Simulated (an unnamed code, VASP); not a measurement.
# TaSe2 in two plane-wave programs, part 2 of 3

Aim: how closely do two programs agree when they are given the same cell, functional and k mesh?  The structure shown is the end of the VASP relaxation below.

VASP 6.6.1 and the unnamed code.

So far: The starting structure; VASP: relaxation, LDA.

### Step 3. The unnamed code: single point, LDA

Level of this step: the unnamed code beside VASP: Kohn-Sham DFT, plane waves, LDA (unnamed code).

The unnamed code runs on its default PAW (the set named soft_2) files.

The same cell, functional (in two slightly different forms), mesh and smearing now go to the unnamed code, which takes its cutoff from its data sets.

input.yaml

```yaml
crystal:
  lattice:
    - [3.437, 0.0, 0.0]
    - [-1.7185, 2.97652931, 0.0]
    - [0.0, 0.0, 18.20166667]
  atoms:
    - { symbol: Se, position: [0.33333333, 0.66666667, 0.58995126], spin: 0.6 }
    - { symbol: Se, position: [0.0, 0.0, 0.41004874], spin: 0.6 }
    - { symbol: Ta, position: [0.66666667, 0.33333333, 0.5], spin: 0.6 }
hamiltonian:
  xc: lda
  pseudopotentials: { kind: paw }
magnetization:
  spin_polarized: true
kpoints:
  mp_grid: { grid: [9, 9, 1] }
scf:
  occupations: { method: gaussian, width: 0.05 }
  n_extra_bands: 6
efield:
  axis: 3
  dipole_correction: true
  ramp_width: 0.04
output:
  forces: true
  eigenvalues: true
```

Run with:

```
$ dft run input.yaml --threads 2 --pin off --max-ram 4608MiB --backend cpu --events-out ev --progress --plain --runs-dir out
```

Numbers of over 12 decimals in the logs are rounded to 6 here.

Log:

```text
scf.n_extra_bands = 6 over 23 filled bands (N_el = 45.0): the run solves 29 bands
Engine: dft, aarch64-unknown-linux-gnu
Pseudopotentials: kind: paw
Pseudopotential: Se, paw, valence charge 16, recommended cutoff 420 eV (normal), Se.paw
Pseudopotential: Ta, paw, valence charge 13, recommended cutoff 420 eV (normal), Ta.paw
Functional definition: SPW92
  exchange = slater_x
  correlation = pw_c
Crystal: 3 atoms, lattice volume = 186.209 Å³
Basis set: ecut = 420 eV, 3589 PW (Γ)
Bands: 29, of which v1, the nominal top of the filled ones, is band 23 counted from 1 (22 counted from 0)
Symmetry: 6 space group operations
k-points: 12 of 81 (time reversal used)
Non-local potential: Se, projectors of the file, l = 0: 2, l = 1: 2, l = 2: 3, l = 3: 1
Non-local potential: Ta, projectors of the file, l = 0: 3, l = 1: 2, l = 2: 2, l = 3: 1
PAW form: soft (Blöchl's): semilocal exchange-correlation on the pseudo side does not see the compensation charge
PAW frozen core: Se, regenerated for the run's functional, and the local potential with it (the file was generated under x = pbe(κ = 0.804, μ = 0.219515), c = pbe(β = 0.066725))
PAW frozen core: Ta, regenerated for the run's functional, and the local potential with it (the file was generated under x = pbe(κ = 0.804, μ = 0.219515), c = pbe(β = 0.066725))
PAW one-centre angular grid: Se, 590 points (default); XC on 64 Gauss nodes
PAW one-centre angular grid: Ta, 590 points (default); XC on 64 Gauss nodes
Initial density: superposition of atomic densities (neutral atoms: chi_scale 0, normalization atom)
Starting moments: Σ|m| = 1.8 μB on 3 of 3 sites
Initial wavefunctions: pseudopotential atomic-orbital guess
Functional: x = slater, c = lda
iter 1 solved again at ethr=2.73e-3 eV; its pass at ethr=3.10e-3 eV (dr2=1.23e0 eV) is discarded
SCF iter   1: F=—  HF=-20450.493756 eV  |F-HF|=—  |Δ(HF+E_count)|=         —  Δρ=1.36e-2 (↑1.11e-2 ↓1.36e-2)  dr2=1.26e0  dr2_m=1.27e-1  M=0.319 μB ∫|m|=0.325 μB  β_m=0.36  ethr=2.73e-3  p=0.000 e·Å  D=3.11e-14 V/Å  ΔV_dip=-0.00 eV  dr2_dipole=1.19e-9  V_vac-E_F(+/−)=5.64/5.64 eV  ⟨swp⟩=1.0  Hψ=4280  notcnv=0
Mixer restart at iter 1: flushing history
efield: sawtooth ramp at fractional position 0.9800 (placed from the atoms, in the widest stretch of the axis that holds none; the zero of the levels goes with the place), width 0.0400; the density the first Hamiltonian is built on has a dipole p = 0.000 e·Å; the dipole correction subtracts the counter field D = 3.11e-14 V/Å, which shifts the + side's vacuum level by -0.00 eV against the − side's; the planar-averaged density in the ramp window peaks in size at 2.0e-5 e/Å³
preconditioner: auto → Resta (q_TF=auto, 2.153 Å⁻¹)  ε∞=2.4  [insulator: Δε(μ)=0.068 eV  Ē_g=9.597 eV  σ=0.050 eV  W_gap=0.50  n_scr=30 (ndim 8)  ℏωp=11.2 eV  f_vac=0.627  D(μ)=2.66/eV (n_scr^D=8)  ε∞_Penn≈2.4  vacuum switching on, ρ_ref=6.7e-3 e/Å³]
spin=Collinear: Resta preconditioning applied to the charge; magnetization (m = ρ↑ − ρ↓) channel mixes plain (no charge-response kernel on spin).
SCF iter   2: F=—  HF=-20450.777661 eV  |F-HF|=—  |Δ(HF+E_count)|=   2.84e-1  Δρ=9.50e-3 (↑7.86e-3 ↓9.50e-3)  dr2=3.80e-1  dr2_m=6.15e-2  M=0.225 μB ∫|m|=0.229 μB  β_m=0.37  ethr=2.73e-3  p=-0.000 e·Å  D=-7.59e-6 V/Å  ΔV_dip=0.00 eV  dr2_dipole=8.12e-10  V_vac-E_F(+/−)=5.20/5.20 eV  ⟨swp⟩=2.3  Hψ=1002  notcnv=0  defer=1  κ⁻¹=1.0e0(r=1)
density mixer auto → broyden: gapped, with many states about μ (density of states about μ 0.75 of a free-electron gas's, 30 screened modes)
SCF iter   3: F=—  HF=-20451.204609 eV  |F-HF|=—  |Δ(HF+E_count)|=   4.27e-1  Δρ=4.56e-3 (↑4.13e-3 ↓4.56e-3)  dr2=9.06e-2  dr2_m=1.18e-2  M=0.145 μB ∫|m|=0.150 μB  β_m=0.30  ethr=8.45e-4  p=0.000 e·Å  D=5.69e-7 V/Å  ΔV_dip=-0.00 eV  dr2_dipole=3.63e-11  V_vac-E_F(+/−)=4.93/4.93 eV  ⟨swp⟩=3.0  Hψ=1118  notcnv=0  defer=8  κ⁻¹=3.0e-2(r=2)
SCF iter   4: F=—  HF=-20451.380077 eV  |F-HF|=—  |Δ(HF+E_count)|=   1.75e-1  Δρ=1.31e-3 (↑1.31e-3 ↓1.18e-3)  dr2=2.95e-3  dr2_m=1.51e-3  M=0.007 μB ∫|m|=0.028 μB  β_m=0.30  ethr=2.01e-4  p=-0.000 e·Å  D=-2.95e-6 V/Å  ΔV_dip=0.00 eV  dr2_dipole=4.11e-12  V_vac-E_F(+/−)=5.02/5.02 eV  ⟨swp⟩=3.2  Hψ=1262  notcnv=0  defer=26  κ⁻¹=7.5e-4(r=3)
SCF iter   5: F=—  HF=-20451.378457 eV  |F-HF|=—  |Δ(HF+E_count)|=   1.62e-3  Δρ=8.88e-4 (↑8.88e-4 ↓8.02e-4)  dr2=1.22e-3  dr2_m=7.78e-4  M=0.002 μB ∫|m|=0.019 μB  β_m=0.30  ethr=6.55e-6  p=-0.000 e·Å  D=-2.40e-6 V/Å  ΔV_dip=0.00 eV  dr2_dipole=3.08e-11  V_vac-E_F(+/−)=5.01/5.01 eV  ⟨swp⟩=2.1  Hψ=988  notcnv=0  defer=22  κ⁻¹=7.2e-4(r=4)
SCF iter   6: F=—  HF=-20451.377217 eV  |F-HF|=—  |Δ(HF+E_count)|=   1.24e-3  Δρ=2.85e-4 (↑2.31e-4 ↓2.85e-4)  dr2=1.00e-4  dr2_m=8.24e-5  M=-0.001 μB ∫|m|=0.005 μB  β_m=0.30  ethr=2.71e-6  p=0.000 e·Å  D=3.26e-7 V/Å  ΔV_dip=-0.00 eV  dr2_dipole=4.76e-12  V_vac-E_F(+/−)=4.97/4.97 eV  ⟨swp⟩=2.5  Hψ=1250  notcnv=0  defer=22  κ⁻¹=3.2e-5(r=5)
SCF iter   7: F=—  HF=-20451.377719 eV  |F-HF|=—  |Δ(HF+E_count)|=   5.02e-4  Δρ=6.84e-5 (↑5.39e-5 ↓6.84e-5)  dr2=2.67e-5  dr2_m=2.17e-6  M=0.006 μB ∫|m|=0.006 μB  β_m=1.00  ethr=2.23e-7  p=0.000 e·Å  D=6.82e-8 V/Å  ΔV_dip=-0.00 eV  dr2_dipole=2.21e-14  V_vac-E_F(+/−)=4.95/4.95 eV  ⟨swp⟩=2.2  Hψ=1248  notcnv=0  defer=22  κ⁻¹=4.8e-6(r=6)
SCF iter   8: F=—  HF=-20451.377716 eV  |F-HF|=—  |Δ(HF+E_count)|=   3.50e-6  Δρ=2.36e-5 (↑2.31e-5 ↓2.36e-5)  dr2=5.04e-6  dr2_m=8.50e-8  M=0.003 μB ∫|m|=0.003 μB  β_m=0.93  ethr=5.94e-8  p=-0.000 e·Å  D=-1.24e-7 V/Å  ΔV_dip=0.00 eV  dr2_dipole=1.13e-12  V_vac-E_F(+/−)=4.94/4.94 eV  ⟨swp⟩=2.0  Hψ=1234  notcnv=0  defer=22  κ⁻¹=1.8e-6(r=7)
SCF iter   9: F=—  HF=-20451.377716 eV  |F-HF|=—  |Δ(HF+E_count)|=   3.06e-8  Δρ=1.38e-5 (↑1.00e-5 ↓1.38e-5)  dr2=9.06e-7  dr2_m=7.01e-8  M=0.001 μB ∫|m|=0.001 μB  β_m=1.00  ethr=1.12e-8  p=0.000 e·Å  D=1.76e-7 V/Å  ΔV_dip=-0.00 eV  dr2_dipole=4.57e-13  V_vac-E_F(+/−)=4.94/4.94 eV  ⟨swp⟩=2.0  Hψ=1208  notcnv=0  defer=22  κ⁻¹=5.0e-7(r=8)
SCF iter  10: F=—  HF=-20451.377716 eV  |F-HF|=—  |Δ(HF+E_count)|=   3.00e-7  Δρ=9.12e-6 (↑8.87e-6 ↓9.12e-6)  dr2=1.67e-7  dr2_m=1.05e-7  M=0.000 μB ∫|m|=0.000 μB  β_m=0.34  ethr=2.01e-9  p=-0.000 e·Å  D=-7.25e-10 V/Å  ΔV_dip=0.00 eV  dr2_dipole=3.61e-14  V_vac-E_F(+/−)=4.94/4.94 eV  ⟨swp⟩=2.0  Hψ=889  notcnv=0  defer=22  κ⁻¹=3.1e-7(r=8)
SCF iter  11: F=—  HF=-20451.377716 eV  |F-HF|=—  |Δ(HF+E_count)|=   3.50e-8  Δρ=5.40e-6 (↑5.40e-6 ↓4.42e-6)  dr2=4.48e-8  dr2_m=3.16e-8  M=-0.000 μB ∫|m|=0.000 μB  β_m=1.00  ethr=3.70e-10  p=-0.000 e·Å  D=-1.40e-8 V/Å  ΔV_dip=0.00 eV  dr2_dipole=1.28e-13  V_vac-E_F(+/−)=4.94/4.94 eV  ⟨swp⟩=2.0  Hψ=1216  notcnv=0  defer=22  κ⁻¹=2.7e-8(r=8)
SCF iter  12: F=—  HF=-20451.377716 eV  |F-HF|=—  |Δ(HF+E_count)|=   4.83e-8  Δρ=2.11e-6 (↑2.11e-6 ↓1.88e-6)  dr2=1.64e-8  dr2_m=4.32e-9  M=-0.000 μB ∫|m|=0.000 μB  β_m=1.00  ethr=9.94e-11  p=0.000 e·Å  D=1.68e-7 V/Å  ΔV_dip=-0.00 eV  dr2_dipole=8.62e-13  V_vac-E_F(+/−)=4.94/4.94 eV  ⟨swp⟩=2.9  Hψ=1294  notcnv=0  defer=22  κ⁻¹=5.4e-6(r=8)
SCF iter  13: F=—  HF=-20451.377716 eV  |F-HF|=—  |Δ(HF+E_count)|=   8.85e-9  Δρ=5.85e-7 (↑5.37e-7 ↓5.85e-7)  dr2=6.08e-10  dr2_m=3.45e-10  M=-0.000 μB ∫|m|=0.000 μB  β_m=0.83  ethr=3.64e-11  p=-0.000 e·Å  D=-1.15e-8 V/Å  ΔV_dip=0.00 eV  dr2_dipole=1.53e-14  V_vac-E_F(+/−)=4.94/4.94 eV  ⟨swp⟩=2.0  Hψ=1214  notcnv=0  defer=22  κ⁻¹=5.9e-7(r=8)
SCF iter  14: F=—  HF=-20451.377716 eV  |F-HF|=—  |Δ(HF+E_count)|=  4.98e-10  Δρ=3.96e-7 (↑2.61e-7 ↓3.96e-7)  dr2=1.12e-9  dr2_m=5.15e-11  M=-0.000 μB ∫|m|=0.000 μB  β_m=0.30  ethr=1.35e-12  p=0.000 e·Å  D=2.06e-8 V/Å  ΔV_dip=-0.00 eV  dr2_dipole=1.54e-14  V_vac-E_F(+/−)=4.94/4.94 eV  ⟨swp⟩=6.0  Hψ=2847  notcnv=0  κ⁻¹=2.9e-7(r=8)
SCF iter  15: F=-20451.377716 eV  HF=-20451.377716 eV  |F-HF|=1.86e-10  |Δ(HF+E_count)|=  1.64e-10  Δρ=2.17e-7 (↑2.17e-7 ↓1.83e-7)  dr2=3.64e-10  dr2_m=1.92e-11  M=0.000 μB ∫|m|=0.000 μB  ethr=1.35e-12  p=-0.000 e·Å  D=-4.43e-9 V/Å  ΔV_dip=0.00 eV  dr2_dipole=5.33e-15  V_vac-E_F(+/−)=4.94/4.94 eV  ⟨swp⟩=2.0  Hψ=1329  notcnv=0
SCF 1 converged in 15 iterations: F = -20451.377716 eV  dr2 = 3.64e-10
  greatest PAW one-centre occupation: 1.000 electrons in one spin orbital (limit 2), on the Ta atom at site 2 (counted from 0), in its partial waves of l = 0
WARN: the starting moments were not kept: the SCF closed with an absolute magnetisation of 9.8e-6 μB, where they sum to 1.8 μB in size (3 sites). That is at most 0.1 of that sum. Measured as dr2_m measures the in/out step, that magnetisation stands 1.3e-11 eV from none, at or under the dr2_threshold of 1.0e-7 eV: it is no larger than a step whose dr2_m would equal this threshold. The system may hold no moment; this S [...]
this state was not tested for a lower state beside it, because the mixer in use, unlike msr1, does not test its closes by its own steps (another_mixer; see scf.mixing.algorithm and scf.lower_state_search)
SCF converged after 15 iterations
Magnetization: 0.0000 μB (22.5000 up, 22.5000 down)
Absolute magnetization: 0.0000 μB (∫|ρ↑−ρ↓|, with the PAW one-centre terms)
Spin contamination: 0.0000 ħ² per cell (⟨S²⟩ above its minimum at these occupations)
Per-site moments (μB) at R_I (Å): [(7.789730769119338e-8, 1.061199), (6.99371013125409e-8, 1.061199), (5.32126620028978e-6, 1.061199)]
Free energy (F): -20451.377716 eV
Harris-Foulkes:  -20451.377716 eV  (|F-HF|=1.86e-10)
Internal energy: -20451.372531 eV  (E = F + TS)
E sigma→0 (E₀):  -20451.375124 eV
Entropy (-TS):   -0.005185 eV (-1.728 meV/atom)
Fermi energy:    0.854207 eV
Dipole field:    D = 0.000000 V/Å  (p = 0.000000 e·Å, saw-weighted, corrected)
Work function:   Φ+ = 4.9383 eV   Φ− = 4.9383 eV
Levels:          The Fermi level and band energies are counted from a zero that moves with the ramp; work functions are not
--- Per-component energies (eV) ---
  E_band       = -1365.088787
  E_kinetic    = 606.347941
  E_local      = -33504.948625  (includes V_loc(G=0)·N_el)
  E_nonlocal   = -1158.294483
  E_hartree    = 16392.495927
  E_xc         = -424.984074
  E_vxc        = -402.292512  (∫ρ·V_xc dr)
  E_paw        = -11802.669176  (= ΣΔE_a)
  E_vpaw       = 309.107731  (= ΣTr[D̂ρ^β])
  E_aug_tail   = -0.001033  (compensation charges beyond the density's cutoff)
  E_efield     = 0.000000  (sawtooth field / dipole correction)
  E_vefield    = 0.000000  (∫n·V_field dr)
  E_ewald      = 9435.987366
  E_core_change = 4.693627  (= ΣΔE_core)
  E_smearing   = -0.005185  (= −TS)
  E_closure    = -0.000000  (closes the sum)
  Σ components = -20451.377716   (vs F -20451.377716, Δ=0.00e0)
--- Forces (eV/Å), atoms counted from 1 ---
  atom   1  Se     0.00000000     0.00000000    -0.03372438
  atom   2  Se     0.00000000    -0.00000000     0.03372435
  atom   3  Ta     0.00000000     0.00000000     0.00000004
  max |Σ_I F_I| component: 1.72e-8 eV/Å
--- Band table (eV; the first three rows and the last of 24) ---
  k-point 0 ↑: bands = [... 19 lower, -1.6085, 0.9144, 0.9144, 0.9818, 1.0653, 1.0653, 4.8330, 5.0347, ... 2 higher]
  k-point 1 ↑: bands = [... 19 lower, -1.1372, -0.6158, 0.0771, 0.9019, 1.7493, 1.8941, 4.2624, 4.9513, ... 2 higher]
  k-point 2 ↑: bands = [... 19 lower, -2.0892, -0.9624, -0.5144, 0.4653, 2.2176, 2.4912, 3.9646, 4.9757, ... 2 higher]
  k-point 11 ↓: bands = [... 19 lower, -2.4822, -2.4599, -2.4599, 2.2964, 2.3887, 2.3887, 5.0124, 5.0124, ... 2 higher]
```

Wall time 8.9 s (2 threads of Arm Neoverse V1, shared host); peak memory 0.43 GiB.

In the SCF lines HF is the Harris–Foulkes energy and dr2 the Hartree energy of the density residual, in eV; the loop may stop once dr2 is under the threshold and the program's other checks hold. Hψ counts applications of the Hamiltonian.

### Step 4. Comparison

Known differences besides the PAW data sets themselves: the two LDA forms differ slightly; the data sets hold 45 valence electrons in the unnamed code (default PAW (the set named soft_2) files) and 17 in VASP; the cutoff is 420 eV in the unnamed code and 300 eV in VASP (PREC = Normal); the unnamed code makes its cores anew for this functional, VASP keeps those of its LDA data sets. Total energies have different zeros and are not compared.

At this near-relaxed geometry the largest component of a force difference is 31 meV/Å.

### Step 5. Further runs

The difference is large enough to ask for its cause, so further runs change the set-up of one program at a time, as the table lists.

| run | r.m.s. force difference (meV/Å) |
| --- | --- |
| as above | 15 |
| cores kept as stored, as VASP does, whose cores stay as stored | 11 |
| norm-conserving potentials (cutoff 1170 eV) | 46 |

Wall times of the further runs, in the table's order: the unnamed code 14 s and the unnamed code 43 s, on 2 threads of Arm Neoverse V1, shared host.

(Continued in part 3 of 3.)

[Lines on the potential files, build, host, timing and source positions are cut from VASP's logs without a mark.]

[Logs are printed without paths, hosts, clocks, repeated set-up lines and the standing remarks that a program may print on its own settings, such as how far it seeks lower states.]

[Hosts, paths, dates, database ids (printed as entryN), source tags and the programs' standing remarks are cut or masked in the printed files.]
